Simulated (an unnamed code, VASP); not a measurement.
# AlRu: VASP beside the unnamed code

One calculation is typed for both programs; each brings its own data sets. How far apart do they land? The cell is taken from a series of runs on this material, whose earlier steps may have relaxed, scaled, displaced or heated it; both programs get it as it stands.

Method: plane waves, with VASP 6.6.1 beside it; LDA, in the unnamed code.

### Step 1. Set-up

Symmetry: R-3m, No. 166, trigonal system. The conventional cell has a = 4.052 Å, b = 4.052 Å, c = 5.237 Å, α = 90.00°, β = 90.00°, γ = 120.00°. Nearest to Al lie 8 Ru at 2.50 to 2.62 Å. Nearest to Ru lie 8 Al at 2.50 to 2.62 Å. Farther neighbours are not listed.

### Step 2. The unnamed code: zone-centre phonons, LDA

The unnamed code runs on its PAW soft_1 files.

Second derivatives magnify differences that forces hide, and they need a tight electronic threshold.

input.yaml

```yaml
crystal:
  lattice:
    - [2.9179442535, 0.0529150424, 0.0529150424]
    - [0.0529150424, 2.9179442535, 0.0529150424]
    - [0.0529150424, 0.0529150424, 2.9179442535]
  atoms:
    - { symbol: Al, position: [0.0, 0.0, 0.0] }
    - { symbol: Ru, position: [0.5, 0.5, 0.5] }
kpoints:
  mp_grid: { grid: [16, 16, 16] }
hamiltonian:
  xc: lda
  pseudopotentials: { kind: paw, paw: { folder: soft_1 }, xc_functional: pbe }
scf:
  occupations: { method: methfessel_paxton, width: 0.2 }
output:
  eigenvalues: true
phonons:
  method: dfpt
```

Command:

```sh
dft run input.yaml --threads 4 --pin off --max-ram 10240MiB --backend cpu --events-out ev --progress --plain --runs-dir out
```

Numbers of over 12 decimals in the logs are rounded to 6 here.

What it wrote:

```text
Engine: dft, aarch64-unknown-linux-gnu
Pseudopotentials: kind: paw
Pseudopotential: Al, paw, valence charge 3, recommended cutoff 420 eV (normal), soft_1/Al.paw
Pseudopotential: Ru, paw, valence charge 16, recommended cutoff 420 eV (normal), soft_1/Ru.paw
Functional definition: SPW92
  exchange = slater_x
  correlation = pw_c
Crystal: 2 atoms, lattice volume = 24.820 Å³
Basis set: ecut = 420 eV, 467 PW (Γ), exchange–correlation on 40×40×40 points (8 copies of the dense FFT grid, shifted against one another)
Bands: 14, of which v1, the nominal top of the filled ones, is band 10 counted from 1 (9 counted from 0)
Symmetry: 12 space group operations
k-points: 1098 of 4096 (irreducible under 2 space group operations, time reversal used)
Non-local potential: Al, projectors of the file, l = 0: 2, l = 1: 2, l = 2: 1
Non-local potential: Ru, projectors of the file, l = 0: 3, l = 1: 2, l = 2: 2, l = 3: 1
PAW form: soft (Blöchl's): semilocal exchange-correlation on the pseudo side does not see the compensation charge
PAW frozen core: Al, regenerated for the run's functional, and the local potential with it (the file was generated under x = pbe(κ = 0.804, μ = 0.219515), c = pbe(β = 0.066725))
PAW frozen core: Ru, regenerated for the run's functional, and the local potential with it (the file was generated under x = pbe(κ = 0.804, μ = 0.219515), c = pbe(β = 0.066725))
PAW one-centre angular grid: Al, 110 points (default); XC on 64 Gauss nodes
PAW one-centre angular grid: Ru, 590 points (default); XC on 64 Gauss nodes
Initial density: superposition of atomic densities (chi_scale 0.1, normalization cell, long waves kept (reshape's long-wave potential 0.00 eV rms))
Initial wavefunctions: pseudopotential atomic-orbital guess
Functional: x = slater, c = lda
SCF iter   1: F=—  HF=-6273.475933 eV  |F-HF|=—  |Δ(HF+E_count)|=         —  Δρ=1.19e-1  dr2=3.99e0  ethr=3.10e-3  ⟨swp⟩=4.8  Hψ=76109  notcnv=0
preconditioner: auto → none  [metal: Δε(μ)=0.002 eV  Ē_g=9.363 eV  σ=0.200 eV  W_gap=0.01  n_scr=6 (ndim 8)  ℏωp=24.7 eV  f_vac=0.000  D(μ)=1.34/eV (n_scr^D=18)  sad-step TF]
SCF iter   2: F=—  HF=-6272.785215 eV  |F-HF|=—  |Δ(HF+E_count)|=   6.91e-1  S|Δr|=    0.00e0  Δρ=6.98e-2  dr2=1.44e0  ethr=3.10e-3  ⟨swp⟩=2.9  Hψ=34731  notcnv=0  defer=81
SCF iter   3: F=—  HF=-6272.428221 eV  |F-HF|=—  |Δ(HF+E_count)|=   3.57e-1  S|Δr|=    0.00e0  Δρ=4.28e-3  dr2=4.98e-3  ethr=3.10e-3  ⟨swp⟩=2.0  Hψ=25253  notcnv=0  defer=81
SCF iter   4: F=—  HF=-6272.427729 eV  |F-HF|=—  |Δ(HF+E_count)|=   4.92e-4  S|Δr|=    0.00e0  Δρ=5.68e-4  dr2=3.45e-5  ethr=2.62e-5  ⟨swp⟩=1.1  Hψ=23954  notcnv=0  defer=81
SCF iter   5: F=—  HF=-6272.427734 eV  |F-HF|=—  |Δ(HF+E_count)|=   4.67e-6  S|Δr|=    0.00e0  Δρ=1.15e-4  dr2=1.40e-6  ethr=1.81e-7  ⟨swp⟩=2.1  Hψ=25414  notcnv=0  defer=81
SCF iter   6: F=—  HF=-6272.427735 eV  |F-HF|=—  |Δ(HF+E_count)|=   6.48e-7  S|Δr|=    0.00e0  Δρ=1.95e-5  dr2=2.94e-8  ethr=7.38e-9  ⟨swp⟩=2.8  Hψ=27885  notcnv=0  defer=81
SCF iter   7: F=—  HF=-6272.427735 eV  |F-HF|=—  |Δ(HF+E_count)|=   3.33e-9  S|Δr|=    0.00e0  Δρ=1.23e-6  dr2=8.56e-11  ethr=1.55e-10  ⟨swp⟩=2.2  Hψ=25111  notcnv=0  defer=81
SCF iter   8: F=-6272.427735 eV  HF=-6272.427735 eV  |F-HF|=9.09e-13  |Δ(HF+E_count)|=  1.91e-11  S|Δr|=    0.00e0  Δρ=1.31e-7  dr2=3.48e-12  ethr=1.00e-12  ⟨swp⟩=5.5  Hψ=64160  notcnv=0
SCF 1 converged in 8 iterations: F = -6272.427735 eV  dr2 = 3.48e-12
  greatest PAW one-centre occupation: 1.000 electrons in one spin orbital (limit 2), on the Ru atom at site 1 (counted from 0), in its partial waves of l = 0
DFPT response loops at Γ: preconditioner auto → Kerker (q_TF=auto, 2.609 Å⁻¹) (partly filled bands, converged f_vac=0.000); β = 1.00, the filter's whole step (`scf.mixing.beta` (0.50) is not read by the response loops under this deck's `scf.mixing.preconditioner`; to damp them name `kerker` or `kerker_dos`, under which they read `scf.mixing.beta`, and type it under 1.00, their step now; both keys bind the ground state too); Broyden in place of MSR1
SCF converged after 8 iterations
Stability not checked: this state was not tested for a lower state beside it, because cold or Methfessel-Paxton smearing, or corrected tetrahedra, fill the levels in a way that the test cannot read (fill_not_monotonic; see scf.lower_state_search)
Free energy (F): -6272.427735 eV
Harris-Foulkes:  -6272.427735 eV  (|F-HF|=9.09e-13)
Internal energy: -6272.426722 eV  (E = F + TS)
E sigma→0 (E₀):  -6272.427482 eV
Entropy (-TS):   -0.001012 eV (-0.506 meV/atom)
Fermi energy:    17.246797 eV
--- Per-component energies (eV) ---
  E_band       = -100.547775
  E_kinetic    = 492.678076
  E_local      = -1745.015809  (includes V_loc(G=0)·N_el)
  E_nonlocal   = 432.426753
  E_hartree    = 632.104942
  E_xc         = -210.010733
  E_vxc        = -248.582105  (∫ρ·V_xc dr)
  E_paw        = -3829.448759  (= ΣΔE_a)
  E_vpaw       = -296.265085  (= ΣTr[D̂ρ^β])
  E_aug_tail   = 0.000579  (compensation charges beyond the density's cutoff)
  E_ewald      = -2045.789173
  E_core_change = 0.627401  (= ΣΔE_core)
  E_smearing   = -0.001012  (= −TS)
  E_closure    = -0.000000  (closes the sum)
  Σ components = -6272.427735   (vs F -6272.427735, Δ=0.00e0)
--- Band table (eV; the first three rows and the last of 1098) ---
  k-point 0: bands = [... 6 lower, 13.2247, 17.3305, 17.3305, 17.6017, 23.6363, 23.6363, 23.6971, 28.7173]
  k-point 1: bands = [... 6 lower, 13.2582, 17.2221, 17.2927, 17.5477, 23.2748, 23.8059, 23.8358, 28.5099]
  k-point 2: bands = [... 6 lower, 13.3423, 16.9378, 17.0971, 17.5040, 22.4143, 24.2629, 24.2730, 27.9623]
  k-point 1097: bands = [... 6 lower, 12.2480, 19.0326, 19.0326, 19.9402, 21.2214, 21.8646, 21.8646, 25.9638]
--- Phonons (Γ-DFPT): 2 representative perturbations + reference, on 1098 of 4096 k-points (Σ response iterations 6) ---
  k mesh reduced under 2 symmetry operations, with k and −k counted as one. Each operation leaves every solved perturbation unchanged. A smaller set is not used because it would not reduce the number of displacements times k-points to solve
  ASR residual: 9.892e-5 → 0.000e0 eV/Å²; symmetrization residual: 1.759e-6 eV/Å²
  ASR residual per site (eV/Å²): 2.98e-5 9.89e-5
  Γ frequencies (cm⁻¹): 0.00 0.00 0.00 301.71 373.98 373.98
  non-analytic LO–TO correction: not included (Born effective charges unavailable; polar crystals: no LO–TO splitting at Γ)
```

Wall time 18 s (4 threads of Arm Neoverse V2, shared host); peak memory 1.2 GiB.

In the SCF lines HF is the Harris–Foulkes energy and dr2 the Hartree energy of the density residual, in eV; the loop may stop once dr2 is under the threshold and the program's other checks hold. Hψ counts applications of the Hamiltonian.

### Step 3. VASP: zone-centre phonons, LDA

The same cell, functional (in two slightly different forms), mesh and smearing now go to VASP, with its own data sets.

Lines of VASP's logs that name or quote its potential files are left out.

INCAR

```
SYSTEM = AlRu
PREC = Accurate
ENCUT = 500
EDIFF = 1E-08
NELM = 120
ISMEAR = 1
SIGMA = 0.2
LREAL = .FALSE.
ALGO = Normal
GGA = PW92
NBANDS = 14
LASPH = .TRUE.
LORBIT = 11
LWAVE = .FALSE.
LCHARG = .FALSE.
ISIF = 2
IBRION = 8
GGA_COMPAT = .FALSE.
KPAR = 2
```

POSCAR

```
AlRu
1.0
    2.9179442535      0.0529150424      0.0529150424
    0.0529150424      2.9179442535      0.0529150424
    0.0529150424      0.0529150424      2.9179442535
Al Ru
1 1
Direct
    0.0000000000      0.0000000000      0.0000000000
    0.5000000000      0.5000000000      0.5000000000
```

KPOINTS

```
Automatic mesh
0
Gamma
16 16 16
0 0 0
```

Potentials, in the order of the species: Al and Ru_pv (LDA family, release 64).

Command:

```sh
mpirun -np 2 vasp_std
```

What it wrote:

```text
[banner, memory and clock lines left out]
running    2 mpi-ranks, on    1 nodes
 distrk:  each k-point on    1 cores,    2 groups
 distr:  one band on    1 cores,    1 groups

 POSCAR found type information on POSCAR AlRu
 POSCAR found :  2 types and       2 ions
|                                                                             |
|               ----> ADVICE to this user running VASP <----                  |
|                                                                             |
|     You enforced a specific xc type in the INCAR file but a different       |
|     [... a line on the potential file left out ...]
|     I HOPE YOU KNOW WHAT YOU ARE DOING!                                     |
|                                                                             |

 LDA part: xc-table for (Slater(with rela. corr.)+PW92), standard interpolation
 POSCAR, INCAR and KPOINTS ok, starting setup
 FFT: planning ... GRIDC
 FFT: planning ... GRID_SOFT
 FFT: planning ... GRID
 WAVECAR not read
 entering main loop
       N       E                     dE             d eps       ncg     rms          rms(c)
DAV:   1     0.112322884764E+03    0.11232E+03   -0.93027E+03 12076   0.111E+03
DAV:   2    -0.149226102797E+02   -0.12725E+03   -0.12142E+03 12918   0.319E+02
DAV:   3    -0.167734725598E+02   -0.18509E+01   -0.18430E+01 14238   0.409E+01
DAV:   4    -0.167877020344E+02   -0.14229E-01   -0.14225E-01 14788   0.360E+00
DAV:   5    -0.167879443006E+02   -0.24227E-03   -0.24215E-03 14874   0.396E-01    0.145E+01
DAV:   6    -0.161796714502E+02    0.60827E+00   -0.24261E+00 12594   0.181E+01    0.269E+00
DAV:   7    -0.161181535876E+02    0.61518E-01   -0.17741E-01 12600   0.497E+00    0.253E+00
DAV:   8    -0.160986869317E+02    0.19467E-01   -0.19533E-02 14790   0.105E+00    0.216E-01
DAV:   9    -0.160985716678E+02    0.11526E-03   -0.60264E-04 14492   0.149E-01    0.134E-01
DAV:  10    -0.160985576575E+02    0.14010E-04   -0.36264E-05 14448   0.734E-02    0.139E-02
DAV:  11    -0.160985563581E+02    0.12994E-05   -0.49577E-06 14796   0.287E-02    0.898E-03
DAV:  12    -0.160985562559E+02    0.10218E-06   -0.22916E-07 14710   0.538E-03    0.179E-03
DAV:  13    -0.160985562499E+02    0.60377E-08   -0.10838E-08 11548   0.106E-03
   1 F= -.16098556E+02 E0= -.16098203E+02  d E =-.106082E-02
 Linear response reoptimize wavefunctions to high precision
DAV:   1    -0.160985562499E+02    0.31832E-11   -0.99214E-10 11038   0.344E-04
 Linear response DOF=           2
 Linear response progress:
  Degree of freedom:   1/  2
       N       E                     dE             d eps       ncg     rms          rms(c)
RMM:   1    -0.672052093354E-02   -0.67205E-02    0.58790E-03 56247   0.122E+00
RMM:   2    -0.631619237063E-02    0.40433E-03   -0.43643E-04 45920   0.158E-01    0.656E-02
RMM:   3    -0.624308349460E-02    0.73109E-04   -0.19687E-04 45512   0.872E-02    0.306E-02
RMM:   4    -0.631154399425E-02   -0.68460E-04   -0.10119E-04 48876   0.581E-02    0.732E-03
RMM:   5    -0.631546667577E-02   -0.39227E-05   -0.30257E-06 46987   0.164E-02    0.204E-03
RMM:   6    -0.631997225241E-02   -0.45056E-05   -0.32652E-07 53521   0.458E-03    0.783E-04
RMM:   7    -0.631830192524E-02    0.16703E-05   -0.32962E-08 50191   0.134E-03    0.118E-04
RMM:   8    -0.631843485966E-02   -0.13293E-06   -0.89400E-09 52509   0.357E-04    0.881E-05
RMM:   9    -0.631849488767E-02   -0.60028E-07   -0.32213E-09 55916   0.104E-04    0.251E-05
RMM:  10    -0.631850994058E-02   -0.15053E-07   -0.32553E-09 53844   0.454E-05    0.604E-06
RMM:  11    -0.631851791240E-02   -0.79718E-08   -0.15225E-09 56273   0.240E-05    0.305E-06
 first order change of Fermi-energy  -0.18670E-03
 force on displaced ion       1 direction 1 :  -9.813   1.294   1.294
 Linear response progress:
  Degree of freedom:   2/  2
       N       E                     dE             d eps       ncg     rms          rms(c)
RMM:   1    -0.527589752056E+00   -0.52759E+00    0.41941E+00 31583   0.644E+01
RMM:   2    -0.639024426408E+00   -0.11143E+00   -0.11896E-01 45275   0.310E+00    0.160E-01
RMM:   3    -0.639190300532E+00   -0.16587E-03   -0.21185E-03 53766   0.371E-01    0.904E-02
RMM:   4    -0.638762068386E+00    0.42823E-03   -0.21961E-04 54432   0.138E-01    0.207E-02
RMM:   5    -0.638690327047E+00    0.71741E-04   -0.16879E-05 58420   0.349E-02    0.102E-02
RMM:   6    -0.638636104655E+00    0.54222E-04   -0.17595E-06 58854   0.105E-02    0.741E-04
RMM:   7    -0.638637844692E+00   -0.17400E-05   -0.36957E-07 61812   0.244E-03    0.367E-04
RMM:   8    -0.638640208344E+00   -0.23637E-05   -0.16430E-07 61669   0.892E-04    0.112E-04
RMM:   9    -0.638641514717E+00   -0.13064E-05   -0.13195E-07 62767   0.450E-04    0.373E-05
RMM:  10    -0.638642087582E+00   -0.57286E-06   -0.86521E-08 65302   0.271E-04    0.824E-06
RMM:  11    -0.638642095526E+00   -0.79439E-08   -0.70217E-08 66592   0.172E-04    0.465E-06
 first order change of Fermi-energy  -0.38749E-03
 force on displaced ion       2 direction 1 :  -9.821   1.293   1.293
 Linear response finished
```

From OUTCAR (step 3):

```text
ion  position               nearest neighbor table
   1  0.000  0.000  0.000-   2 2.50   2 2.50   2 2.50   2 2.50   2 2.50   2 2.50   2 2.62   2 2.62

  LATTYP: Found a trigonal (rhomboedric) cell.
 ALAT       =     2.9189036760
 COS(alpha) =     0.0365735139

 Subroutine GETGRP returns: Found 12 space group operations
 (whereof 12 operations were pure point group operations)

The static configuration has the point symmetry D_3d.

 Found    417 irreducible k-points:

   k-points           NKPTS =    417   k-points in BZ     NKDIM =    417   number of bands    NBANDS=     14

   dimension x,y,z NGX =    24 NGY =   24 NGZ =   24
   dimension x,y,z NGXF=    48 NGYF=   48 NGZF=   48

   ENCUT  =  500.0 eV  36.75 Ry    6.06 a.u.   5.32  5.32  5.32*2*pi/ulx,y,z

   NELECT =      17.0000    total number of electrons

 k-points in reciprocal lattice and weights: Automatic mesh
   0.00000000  0.00000000  0.00000000       0.000
   0.06250000  0.00000000  0.00000000       0.001
   0.12500000  0.00000000  0.00000000       0.001
   0.18750000 -0.00000000 -0.00000000       0.001
   0.25000000  0.00000000  0.00000000       0.001
   0.31250000 -0.00000000  0.00000000       0.001
   0.37500000 -0.00000000 -0.00000000       0.001
   0.43750000 -0.00000000 -0.00000000       0.001
   0.50000000  0.00000000  0.00000000       0.001
[...]
-0.43750000  0.50000000  0.43750000       0.001
   0.50000000  0.50000000  0.50000000       0.000

 average (electrostatic) potential at core
       1 -65.5987       2 -67.3384

  Total        1.6396647      1.6396647      1.6396647     -0.7820332     -0.7820332     -0.7820332
  in kB      105.8420266    105.8420266    105.8420266    -50.4810422    -50.4810422    -50.4810422
  external PRESSURE =     105.8420266 kB  Pullay stress =       0.0000000 kB

  energy-cutoff  :      500.00
  volume of cell :       24.82
      direct lattice vectors                 reciprocal lattice vectors
     2.917944253  0.052915042  0.052915042     0.342928557 -0.006108024 -0.006108024
     0.052915042  2.917944253  0.052915042    -0.006108024  0.342928557 -0.006108024
     0.052915042  0.052915042  2.917944253    -0.006108024 -0.006108024  0.342928557

 POSITION                                       TOTAL-FORCE (eV/Angst)
 -----------------------------------------------------------------------------------
      0.00000      0.00000      0.00000         0.000000      0.000000      0.000000
      1.51189      1.51189      1.51189        -0.000000     -0.000000      0.000000
 -----------------------------------------------------------------------------------
    total drift:                                0.000000     -0.000000     -0.000000

 Eigenvectors and eigenvalues of the dynamical matrix
 ----------------------------------------------------

   1 f  =   11.290900 THz    70.942817 2PiTHz  376.623882 cm-1    46.695389 meV
             X         Y         Z           dx          dy          dz
      0.000000  0.000000  0.000000    -0.615700    0.639932   -0.024232
      1.511887  1.511887  1.511887     0.318220   -0.330744    0.012524

   2 f  =   11.290900 THz    70.942817 2PiTHz  376.623882 cm-1    46.695389 meV
             X         Y         Z           dx          dy          dz
      0.000000  0.000000  0.000000     0.383455    0.341485   -0.724940
      1.511887  1.511887  1.511887    -0.198186   -0.176494    0.374680

   3 f  =    9.107073 THz    57.221426 2PiTHz  303.779250 cm-1    37.663810 meV
             X         Y         Z           dx          dy          dz
      0.000000  0.000000  0.000000     0.512856    0.512856    0.512856
      1.511887  1.511887  1.511887    -0.265164   -0.265164   -0.265164

   4 f/i=    0.001492 THz     0.009376 2PiTHz    0.049777 cm-1     0.006172 meV
             X         Y         Z           dx          dy          dz
      0.000000  0.000000  0.000000    -0.341765    0.037452    0.304313
      1.511887  1.511887  1.511887    -0.661256    0.072463    0.588793

   5 f/i=    0.001492 THz     0.009376 2PiTHz    0.049777 cm-1     0.006172 meV
             X         Y         Z           dx          dy          dz
      0.000000  0.000000  0.000000     0.154072   -0.373014    0.218941
      1.511887  1.511887  1.511887     0.298103   -0.721716    0.423613

   6 f/i=    0.002582 THz     0.016225 2PiTHz    0.086136 cm-1     0.010680 meV
             X         Y         Z           dx          dy          dz
      0.000000  0.000000  0.000000     0.265164    0.265164    0.265164
      1.511887  1.511887  1.511887     0.512856    0.512856    0.512856

 ELASTIC MODULI CONTR FROM IONIC RELAXATION (kBar)
 Direction    XX          YY          ZZ          XY          YZ          ZX
 --------------------------------------------------------------------------------
 XX           0.0000      0.0000      0.0000      0.0000      0.0000      0.0000
 YY           0.0000      0.0000      0.0000      0.0000      0.0000      0.0000
 ZZ           0.0000      0.0000      0.0000      0.0000      0.0000      0.0000
 XY           0.0000      0.0000      0.0000      0.0000      0.0000      0.0000
 YZ           0.0000      0.0000      0.0000      0.0000      0.0000      0.0000
 ZX           0.0000      0.0000      0.0000      0.0000      0.0000      0.0000
 --------------------------------------------------------------------------------
```

This run has no spin polarisation. Its electron count is odd, so without a moment it is a metal by construction.

### Step 4. Comparison

Known differences besides the potentials themselves: the data sets hold 19 valence electrons in the unnamed code (on its PAW soft_1 files) and 17 in VASP; the cutoff is 420 eV in the unnamed code and 500 eV in VASP; VASP's log shows a relativistic correction to its local exchange, the unnamed code's none. Total energies have different zeros and are not compared.

Both answers:

```csv
quantity,unnamed code,VASP,difference
optical mode 1 (cm⁻¹),301.7,303.8,-0.68 %
optical mode 2 to 3 (cm⁻¹),374.0,376.6,-0.70 %
```

Modes are paired by rising frequency, not by their patterns, so a pair may set unlike modes beside each other; they are those without the splitting of longitudinal modes.

### Step 5. Summary of results

```yaml
r_m_s_difference_of_the_optical_zone_centre_modes_each_program_s_sorted_by_frequency_zone_centre_phonons_lda: 2.5 cm⁻¹
difference_in_optical_mode_2_to_3_zone_centre_phonons_lda: -0.7 %
```

What this shows: The r.m.s. difference of the optical zone-centre modes, each program's sorted by frequency is 2.5 cm⁻¹ (zone-centre phonons, LDA). The data sets hold unlike numbers of valence electrons (19 in the unnamed code and 17 in VASP), so part of the differences may come from the potentials. Among the rows given in per cent, the largest difference of the zone-centre phonons, LDA pair is in optical mode 2 to 3, -0.7 %. How closely two codes agree says nothing of how well the functional describes the real material.

[Lines on the potential files, build, host, timing and source positions are cut from VASP's logs without a mark.]

[Logs are printed without paths, hosts, clocks, repeated set-up lines and the standing remarks that a program may print on its own settings, such as how far it seeks lower states.]

[Hosts, paths, dates, database ids (printed as entryN), source tags and the programs' standing remarks are cut or masked in the printed files.]

[VASP runs that did not converge can be left out without a line of their own.]
